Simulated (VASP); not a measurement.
# Si (Cm) in VASP: single point with PBE

Aim: the single point of Si with PBE.

Everything below comes from runs of VASP 6.6.1. Logs are shortened: lines on timing, memory, paths and dates and some standing lists are left out, and cuts for length are marked.

## 1. The cell of the first run

The structure is monoclinic, space group Cm (No. 8). Conventional cell: a = 3.861 Å, b = 9.463 Å, c = 5.110 Å, α = 90.00°, β = 112.20°, γ = 90.00°. Si (site symmetry m) has 4 Si at 2.26 to 2.46 Å within 3.0 Å. Within 3.0 Å of Si (site symmetry m) lie 4 Si at 2.26 to 2.46 Å. Within 3.1 Å of Si (site symmetry 1) lie 4 Si at 2.36 to 2.39 Å.

## 2. Single point, PBE (atom 1 (Si) moved -0.120 Å along Cartesian [0 0 1])

Input file INCAR:

```
PREC     = Accurate       # precision mode
ENCUT    = 520            # plane-wave cutoff, eV
EDIFF    = 1E-6           # SCF threshold, eV
ISMEAR   = 0              # smearing method
SIGMA    = 0.05           # smearing width, eV
LREAL    = False          # projectors in reciprocal space
LASPH    = True           # aspherical terms in the spheres
NELM     = 100            # most SCF steps
ALGO     = Normal         # electronic algorithm
ISIF     = 2              # what is computed and relaxed
LWAVE    = False          # write WAVECAR
LCHARG   = True           # write CHGCAR
GGA      = PE             # functional
LELF     = True           # ELF
LVHAR    = True         
NBANDS   = 16             # bands
```

Input file KPOINTS:

```
regular mesh
0
Gamma
  10 10 10
```

Input file POSCAR:

```
Si
1.0
   -3.3457641741      3.3457641741      1.9305129928
    3.3457641741     -3.3457641741      1.9305129928
    3.3457641741      3.3457641741     -1.9305129928
Si
4
Direct
    0.1475300612      0.1475300612      0.3572197663
    0.8213901169      0.8213901169      0.6427802337
    0.1786098831      0.8213901169      0.0000000000
    0.8213901169      0.1786098831      0.0000000000
```

Potentials or basis: VASP PAW PBE potentials, release 64 (Si).

Run with:

```console
$ cat potpaw_PBE.64/Si/POTCAR > POTCAR
$ mpirun -np 1 vasp_std > vasp.out
```

OUTCAR:

```text
PREC = Accurate
   ENCUT = 520
   EDIFF = 1E-6
   ISMEAR = 0
   LREAL = False
   LASPH = True
   NELM = 100
   ISIF = 2
   GGA = PE

 ion  position               nearest neighbor table
   1  0.148  0.148  0.357-   2 2.26   3 2.39   4 2.39   2 2.46
   2  0.821  0.821  0.643-   1 2.26   3 2.39   4 2.39   1 2.46
   3  0.179  0.821  0.000-   4 2.36   4 2.36   2 2.39   1 2.39
   4  0.821  0.179  0.000-   3 2.36   3 2.36   2 2.39   1 2.39

  LATTYP: Found a body centered tetragonal cell.
 ALAT       =     6.6915283482
 C/A-ratio  =     0.5770021114

  Lattice vectors:

 A1 = (  -3.3457641741,   3.3457641741,   1.9305129928)
 A2 = (   3.3457641741,  -3.3457641741,   1.9305129928)
 A3 = (   3.3457641741,   3.3457641741,  -1.9305129928)

Analysis of symmetry for initial positions (statically):
=====================================================================
 Subroutine PRICEL returns:
 Original cell was already a primitive cell.

 Routine SETGRP: Setting up the symmetry group for a
 body centered tetragonal supercell.

 Subroutine GETGRP returns: Found  2 space group operations
 (whereof  2 operations were pure point group operations)
 out of a pool of 16 trial point group operations.

The static configuration has the point symmetry C_1h.

Analysis of symmetry for dynamics (positions and initial velocities):
=====================================================================
 Subroutine PRICEL returns:
 Original cell was already a primitive cell.

 Routine SETGRP: Setting up the symmetry group for a
 body centered tetragonal supercell.

 Subroutine GETGRP returns: Found  2 space group operations
 (whereof  2 operations were pure point group operations)
 out of a pool of 16 trial point group operations.

The dynamic configuration has the point symmetry C_1h.

 Subroutine INISYM returns: Found  2 space group operations
 (whereof  2 operations are pure point group operations),
 and found     1 'primitive' translations

----------------------------------------------------------------------------------------

                                     Primitive cell

  volume of cell :      86.4417

  direct lattice vectors                    reciprocal lattice vectors
    -3.345764174  3.345764174  1.930512993     0.000000000  0.149442691  0.258998516
[... 90 lines left out ...]
   EDIFF  = 0.1E-05   stopping-criterion for ELM
   LREAL  =      F    real-space projection
   EDIFFG = 0.1E-04   stopping-criterion for IOM
   NSW    =      0    number of steps for IOM
   IBRION =     -1    ionic relax: 0-MD 1-quasi-New 2-CG
   NFREE  =      0    steps in history (QN), initial steepest desc. (CG)
   ISIF   =      2    stress and relaxation
   ISYM   =      2    0-nonsym 1-usesym 2-fastsym
   POTIM  = 0.5000    time-step for ionic-motion
   TEBEG  =    0.0;   TEEND  =   0.0 temperature during run
   PSTRESS=    0.0 pullay stress
   NELECT =      16.0000    total number of electrons
   NUPDOWN=      -1.0000    fix difference up-down
   EMIN   =  10.00;   EMAX   =-10.00  energy-range for DOS
   EFERMI =   0.00;   METHOD = LEGACY
   ISMEAR =     0;   SIGMA  =   0.05  broadening in eV -4-tet -1-fermi 0-gaus
   EFERMI_NEDOS =   21; number of points for ismear=-14 and -15
   IALGO  =     38    algorithm
   IMIX   =      4    mixing-type and parameters
     AMIX     =   0.40;   BMIX     =  1.00
     AMIX_MAG =   1.60;   BMIX_MAG =  1.00
  volume/ion in A,a.u.               =      21.61       145.83
  Fermi-wavevector in a.u.,A,eV,Ry     =   0.932983  1.763082 11.843289  0.870457
  Thomas-Fermi vector in A             =   2.059637
   LORBIT       =      0    0 simple, 1 ext, 2 COOP (PROOUT), +10 PAW based schemes
   GGA     = PE    functional components
   LHFCALC =     F    Hartree Fock is set to
   AEXX    =    0.0000 exact exchange contribution
   IVDW    =     0    specifies the selected vdW correction
   LEPSILON=     F    determine dielectric tensor
   LRPA    =     F    only Hartree local field effects (RPA)
 non-spin polarized calculation
 Gauss-broadening in eV      SIGMA  =   0.05
  energy-cutoff  :      520.00
  volume of cell :       86.44
 maximum number of plane-waves:      2361
 NGX is ok and might be reduce to    40
   NGX = 19   NGY = 19   NGZ = 19

 number of electron      16.0000000 magnetization

 Free energy of the ion-electron system (eV)
  ---------------------------------------------------
  ext. energy  EPLUGINS =         0.00000000
  ---------------------------------------------------
  free energy    TOTEN  =       -21.20511437 eV

  energy without entropy =      -21.20511012  energy(sigma->0) =      -21.20511224

 E-fermi :   5.5479     XC(G=0):  -9.0200

 val. band max:        5.4657314487   @ k =   0.5000   0.5000   0.5000
 cond. band min:       5.6545099297   @ k =  -0.2000  -0.1000   0.2000
 fundamental gap:      0.1887784810
 Fermi energy:         5.5479125214

 k-point     1 :       0.0000    0.0000    0.0000
  band No.  band energies     occupation
      1      -6.6537      2.00000
      2      -2.5269      2.00000
      3      -0.2469      2.00000
      4      -0.2449      2.00000
      5       1.5643      2.00000
      6       3.8230      2.00000
[... 433 lines left out ...]
      3      -2.3063      2.00000
      4      -0.6367      2.00000
      5       1.0219      2.00000
      6       2.2065      2.00000
[... 8 lines left out ...]
     15      11.4871      0.00000
     16      13.2775      0.00000

 [... further k-points ...]

------------------------ aborting loop because EDIFF is reached ----------------------------------------

  FORCE on cell =-STRESS in cart. coord.  units (eV):
  Direction    XX          YY          ZZ          XY          YZ          ZX
  --------------------------------------------------------------------------------------
  -------------------------------------------------------------------------------------
  Total        0.0440626      0.0440626      0.2286421      0.1165825     -0.8249867     -0.8249867
  in kB        0.8166892      0.8166892      4.2378281      2.1608297    -15.2909383    -15.2909382
  external PRESSURE =       1.9570689 kB  Pullay stress =       0.0000000 kB

 VOLUME and BASIS-vectors are now :
 -----------------------------------------------------------------------------
  energy-cutoff  :      520.00
  volume of cell :       86.44
      direct lattice vectors                 reciprocal lattice vectors
    -3.345764174  3.345764174  1.930512993     0.000000000  0.149442691  0.258998516
     3.345764174 -3.345764174  1.930512993     0.149442691  0.000000000  0.258998516
     3.345764174  3.345764174 -1.930512993     0.149442691  0.149442691  0.000000000

 POSITION                                       TOTAL-FORCE (eV/Angst)
 -----------------------------------------------------------------------------------
      1.19517      1.19517     -0.12000        -0.164155     -0.164155      1.509748
      2.15059      2.15059      1.93051         0.150679      0.150679     -1.376292
      2.15059     -2.15059      1.93051         0.018192     -0.004716     -0.066728
     -2.15059      2.15059      1.93051        -0.004716      0.018192     -0.066728
 -----------------------------------------------------------------------------------
    total drift:                                0.000012      0.000012     -0.000003

  FREE ENERGIE OF THE ION-ELECTRON SYSTEM (eV)
  ---------------------------------------------------
  free  energy   TOTEN  =       -21.2051143661 eV

  energy  without entropy=      -21.2051101188  energy(sigma->0) =      -21.20511224
```

OSZICAR:

```text
N       E                     dE             d eps       ncg     rms          rms(c)
DAV:   1     0.247620134733E+02    0.24762E+02   -0.58530E+03  9024   0.810E+02
DAV:   2    -0.197516183824E+02   -0.44514E+02   -0.40205E+02 12240   0.116E+02
DAV:   3    -0.215942519566E+02   -0.18426E+01   -0.18280E+01 12312   0.222E+01
DAV:   4    -0.216178787642E+02   -0.23627E-01   -0.23621E-01 11416   0.325E+00
DAV:   5    -0.216183618923E+02   -0.48313E-03   -0.48311E-03 12472   0.441E-01    0.670E+00
DAV:   6    -0.213253660830E+02    0.29300E+00   -0.14053E-01 10680   0.180E+00    0.405E+00
DAV:   7    -0.212007451848E+02    0.12462E+00   -0.25785E-01 11360   0.247E+00    0.341E-01
DAV:   8    -0.212039312060E+02   -0.31860E-02   -0.25597E-02 10752   0.860E-01    0.169E-01
DAV:   9    -0.212048291247E+02   -0.89792E-03   -0.16630E-03 12304   0.229E-01    0.961E-02
DAV:  10    -0.212050587578E+02   -0.22963E-03   -0.29257E-04 11192   0.864E-02    0.359E-02
DAV:  11    -0.212051115534E+02   -0.52796E-04   -0.69512E-05 11968   0.452E-02    0.809E-03
DAV:  12    -0.212051141704E+02   -0.26170E-05   -0.33321E-06 11880   0.986E-03    0.269E-03
DAV:  13    -0.212051143661E+02   -0.19568E-06   -0.88305E-07 10288   0.499E-03
   1 F= -.21205114E+02 E0= -.21205112E+02  d E =-.424730E-05
```

stdout:

```text
POSCAR found type information on POSCAR Si
 POSCAR found :  1 types and       4 ions
 scaLAPACK will be used
 LDA part: xc-table for (Slater+PW92), standard interpolation
 POSCAR, INCAR and KPOINTS ok, starting setup
 FFT: planning ... GRIDC
 FFT: planning ... GRID_SOFT
 FFT: planning ... GRID
 WAVECAR not read
 entering main loop
```

It took 2.5 min on 1 thread of Intel Xeon 6975P-C (Granite Rapids), shared host; peak memory 0.42 GiB.

What came out:

* Free energy: -21.2051 eV
* Pressure: 0.2 GPa
* Largest force: 1.527 eV/Å
* Band gap on the k mesh: 0.19 eV (least direct gap 0.25 eV)

Forces in eV/Å, atoms in the order of the input:
```
Si  -0.164 -0.164  1.510
Si   0.151  0.151 -1.376
Si   0.018 -0.005 -0.067
Si  -0.005  0.018 -0.067
```

Levels at points of the mesh, in eV from the valence-band top:
| k point | band 5 | band 6 | band 7 | band 8 | band 9 | band 10 | band 11 | band 12 |
| --- | --- | --- | --- | --- | --- | --- | --- | --- |
| (0.00, 0.00, 0.00) | -3.90 | -1.64 | -1.57 | -0.72 | 1.19 | 1.35 | 1.37 | 2.14 |
| (0.50, 0.00, 0.00) | -4.50 | -3.72 | -2.45 | -1.53 | 0.57 | 2.29 | 3.04 | 3.28 |
| (0.50, 0.00, 0.50) | -4.39 | -3.49 | -2.57 | -1.67 | 0.83 | 2.04 | 2.66 | 3.33 |
| (0.50, 0.50, 0.00) | -2.97 | -2.14 | -2.03 | -1.70 | 1.44 | 1.69 | 1.78 | 3.75 |
| (0.00, 0.00, 0.50) | -2.98 | -2.32 | -1.82 | -1.75 | 1.38 | 1.76 | 1.76 | 3.71 |
| (0.50, 0.50, 0.50) | -3.04 | -0.60 | -0.19 | 0.00 | 0.25 | 2.83 | 3.22 | 3.68 |

Caveat: the cell differs from its parent crystal (atom 1 (Si) moved -0.120 Å along Cartesian [0 0 1]); forces of over 1 eV/Å act on the atoms, so gaps and moduli don't describe the material at rest.
